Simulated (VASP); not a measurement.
# Ca3BiP (Pm-3m) in VASP: further runs, part 2 of 2

VASP 6.6.1. The steps go on from the part before.

**3. Single point, PBEsol**

The input, INCAR:

```
PREC = Accurate ; ENCUT = 520
EDIFF = 1E-7 ; ISMEAR = -1
SIGMA = 0.1 ; LREAL = F
LASPH = T ; NELM = 100
ALGO = Normal ; ISIF = 2
LWAVE = F ; LCHARG = F
GGA = PS ; NBANDS = 33
```

The input, KPOINTS:

```
regular mesh
0
Gamma
  5 5 5
```

The input, POSCAR:

```
Ca3BiP
1.0
    5.4174660000      0.0000000000      0.0000000000
    0.0000000000      5.4174660000      0.0000000000
    0.0000000000      0.0000000000      5.4174660000
Ca Bi P
3 1 1
Direct
    0.0000000000      0.5000000000      0.5000000000
    0.5000000000      0.0000000000      0.5000000000
    0.5000000000      0.5000000000      0.0000000000
    0.0000000000      0.0000000000      0.0000000000
    0.5000000000      0.5000000000      0.5000000000
```

Potentials or basis: VASP PAW PBE potentials, release 64 (Ca_sv, Bi_d, P).

The run is started by

```
> cat potpaw_PBE.64/Ca_sv/POTCAR potpaw_PBE.64/Bi_d/POTCAR potpaw_PBE.64/P/POTCAR > POTCAR
> mpirun -np 1 vasp_std > vasp.out
```

OUTCAR:

```text
PREC = Accurate
   ENCUT = 520
   EDIFF = 1E-7
   ISMEAR = -1
   LREAL = F
   LASPH = T
   NELM = 100
   ISIF = 2
   GGA = PS

 ion  position               nearest neighbor table
   1  0.000  0.500  0.500-   5 2.71   5 2.71
   2  0.500  0.000  0.500-   5 2.71   5 2.71
   3  0.500  0.500  0.000-   5 2.71   5 2.71
   4  0.000  0.000  0.000-
   5  0.500  0.500  0.500-   1 2.71   2 2.71   3 2.71   3 2.71   2 2.71   1 2.71

  LATTYP: Found a simple cubic cell.
 ALAT       =     5.4174660000

  Lattice vectors:

 A1 = (   5.4174660000,   0.0000000000,   0.0000000000)
 A2 = (   0.0000000000,   5.4174660000,   0.0000000000)
 A3 = (   0.0000000000,   0.0000000000,   5.4174660000)

Analysis of symmetry for initial positions (statically):
=====================================================================
 Subroutine PRICEL returns:
 Original cell was already a primitive cell.

 Routine SETGRP: Setting up the symmetry group for a
 simple cubic supercell.
[... 153 lines left out ...]
  free energy    TOTEN  =       -21.37802944 eV

  energy without entropy =      -21.37312909  energy(sigma->0) =      -21.37557927

 E-fermi :   3.6123     XC(G=0):  -8.7755

 val. band max:        3.5343764873   @ k =   0.0000   0.0000   0.0000
 cond. band min:       4.0384553505   @ k =   0.0000   0.0000   0.0000
 fundamental gap:      0.5040788632
 Fermi energy:         3.6122762047

 k-point     1 :       0.0000    0.0000    0.0000
  band No.  band energies     occupation
      1     -37.5828      2.00000
      2     -37.5619      2.00000
      3     -37.5619      2.00000
      4     -18.7580      2.00000
      5     -18.7580      2.00000
      6     -18.7580      2.00000
[... 349 lines left out ...]
     32       6.3869      0.00000
     33       7.2618      0.00000

------------------------ aborting loop because EDIFF is reached ----------------------------------------

  FORCE on cell =-STRESS in cart. coord.  units (eV):
  Direction    XX          YY          ZZ          XY          YZ          ZX
  --------------------------------------------------------------------------------------
  -------------------------------------------------------------------------------------
  Total       -1.2461607     -1.2461607     -1.2461607     -0.0000000     -0.0000000      0.0000000
  in kB      -12.5572934    -12.5572934    -12.5572934     -0.0000000     -0.0000000      0.0000000
  external PRESSURE =     -12.5572934 kB  Pullay stress =       0.0000000 kB

 VOLUME and BASIS-vectors are now :
 -----------------------------------------------------------------------------
  energy-cutoff  :      520.00
  volume of cell :      159.00
      direct lattice vectors                 reciprocal lattice vectors
     5.417466000  0.000000000  0.000000000     0.184588145  0.000000000  0.000000000
     0.000000000  5.417466000  0.000000000     0.000000000  0.184588145  0.000000000
     0.000000000  0.000000000  5.417466000     0.000000000  0.000000000  0.184588145

 POSITION                                       TOTAL-FORCE (eV/Angst)
 -----------------------------------------------------------------------------------
      0.00000      2.70873      2.70873         0.000000      0.000000      0.000000
      2.70873      0.00000      2.70873         0.000000      0.000000      0.000000
      2.70873      2.70873      0.00000         0.000000      0.000000      0.000000
      0.00000      0.00000      0.00000         0.000000      0.000000      0.000000
      2.70873      2.70873      2.70873         0.000000      0.000000      0.000000
 -----------------------------------------------------------------------------------
    total drift:                               -0.000000     -0.000000     -0.000000

  FREE ENERGIE OF THE ION-ELECTRON SYSTEM (eV)
  ---------------------------------------------------
  free  energy   TOTEN  =       -21.3780294369 eV

  energy  without entropy=      -21.3731290943  energy(sigma->0) =      -21.37557927
```

OSZICAR:

```text
N       E                     dE             d eps       ncg     rms          rms(c)
DAV:   1     0.519453592667E+03    0.51945E+03   -0.24421E+04   660   0.147E+03
DAV:   2     0.205500565980E+02   -0.49890E+03   -0.48808E+03   680   0.439E+02
DAV:   3    -0.194936278404E+02   -0.40044E+02   -0.38923E+02  1032   0.123E+02
DAV:   4    -0.226650509957E+02   -0.31714E+01   -0.31519E+01  1048   0.289E+01
DAV:   5    -0.228128752758E+02   -0.14782E+00   -0.14773E+00  1112   0.556E+00    0.745E+00
DAV:   6    -0.215342112764E+02    0.12787E+01   -0.29742E+00   799   0.525E+00    0.433E+00
DAV:   7    -0.213869230217E+02    0.14729E+00   -0.11391E+00   912   0.375E+00    0.166E+00
DAV:   8    -0.213821977386E+02    0.47253E-02   -0.24126E-01   892   0.176E+00    0.377E-01
DAV:   9    -0.213775691079E+02    0.46286E-02   -0.32188E-02   903   0.693E-01    0.211E-01
DAV:  10    -0.213779407560E+02   -0.37165E-03   -0.75966E-03  1013   0.267E-01    0.131E-01
DAV:  11    -0.213780517012E+02   -0.11095E-03   -0.10646E-03   927   0.127E-01    0.587E-02
DAV:  12    -0.213780322206E+02    0.19481E-04   -0.29127E-04   862   0.839E-02    0.189E-02
DAV:  13    -0.213780291103E+02    0.31103E-05   -0.48455E-05   966   0.306E-02    0.378E-03
DAV:  14    -0.213780297881E+02   -0.67772E-06   -0.52193E-06   920   0.963E-03    0.332E-03
DAV:  15    -0.213780294049E+02    0.38316E-06   -0.62577E-07   671   0.370E-03    0.119E-03
DAV:  16    -0.213780294369E+02   -0.31972E-07   -0.12683E-07   640   0.166E-03
   1 F= -.21378029E+02 E0= -.21375579E+02  d E =-.490034E-02
```

stdout:

```text
POSCAR found type information on POSCAR CaBiP
 POSCAR found :  3 types and       5 ions
 scaLAPACK will be used
 -----------------------------------------------------------------------------
|                                                                             |
|                                                                             |
|     You enforced a specific xc type in the INCAR file but a different       |
|     I HOPE YOU KNOW WHAT YOU ARE DOING!                                     |
|                                                                             |
 -----------------------------------------------------------------------------

 LDA part: xc-table for (Slater+PW92), standard interpolation
 POSCAR, INCAR and KPOINTS ok, starting setup
 FFT: planning ... GRIDC
 FFT: planning ... GRID_SOFT
 FFT: planning ... GRID
 WAVECAR not read
 entering main loop
```

Wall time 50 s (1 thread of Intel Xeon Platinum 8259CL at 2.50GHz (Skylake/Cascade Lake), shared host); peak memory 0.26 GiB.

Results:

```yaml
Free_energy: -21.3780 eV
Pressure: -1.3 GPa
```

Caveat: the PAW data sets were made with another functional, which shifts forces and pressure a little; spin-orbit coupling is left out, which moves the levels of the heavy elements.

**4. Single point, LDA**

The input, INCAR:

```
ALGO     = Normal         # electronic algorithm
EDIFF    = 1E-6           # SCF threshold, eV
ENCUT    = 520            # plane-wave cutoff, eV
ISIF     = 2              # what is computed and relaxed
ISMEAR   = -1             # smearing method
LASPH    = T              # aspherical terms in the spheres
LCHARG   = T              # write CHGCAR
LELF     = T              # ELF
LREAL    = F              # projectors in reciprocal space
LVHAR    = T            
LWAVE    = F              # write WAVECAR
NBANDS   = 33             # bands
NELM     = 100            # most SCF steps
PREC     = Accurate       # precision mode
SIGMA    = 0.1            # smearing width, eV
```

The input, KPOINTS:

```
k-points
0
Gamma
  5 5 5
```

POSCAR is that of step 3.

Potentials or basis: VASP PAW LDA potentials, release 64 (Ca_sv, Bi_d, P).

The run is started by

```
> cat potpaw_LDA.64/Ca_sv/POTCAR potpaw_LDA.64/Bi_d/POTCAR potpaw_LDA.64/P/POTCAR > POTCAR
> mpirun -np 1 vasp_std > vasp.out
```

It took 42 s on 1 thread of Intel Xeon Platinum 8259CL at 2.50GHz (Skylake/Cascade Lake), shared host; peak memory 0.22 GiB.

Results (log left out):

```yaml
Free_energy: -22.2489 eV
Pressure: -2.7 GPa
```

Levels at points of the mesh, in eV from the Fermi level:
| k point | band 22 | band 23 | band 24 | band 25 | band 26 | band 27 | band 28 | band 29 |
| --- | --- | --- | --- | --- | --- | --- | --- | --- |
| (0.00, 0.00, 0.00) | -2.00 | -0.11 | -0.11 | -0.11 | -0.10 | 0.40 | 0.40 | 0.77 |

Caveat: spin-orbit coupling is left out, which moves the levels of the heavy elements.

**5. Summary**

| level | potentials or basis | pressure (GPa) |
| --- | --- | --- |
| BLYP | VASP PAW PBE potentials, release 64 (Ca_sv, Bi_d, P) | 1.4 |
| PBEsol | VASP PAW PBE potentials, release 64 (Ca_sv, Bi_d, P) | -1.3 |
| LDA | VASP PAW LDA potentials, release 64 (Ca_sv, Bi_d, P) | -2.7 |

Alike in all rows: task single point; no spin polarisation; cell as given; k mesh 5 × 5 × 5; cutoff (eV) 520; smearing fermi-dirac 0.1 eV.

Caveats: spin-orbit coupling is left out, which moves the levels of the heavy elements; the PAW data sets were made with another functional, which shifts forces and pressure a little (at least some runs).

Total energies depend on the potentials used, so only differences within one code and one set of settings carry meaning.
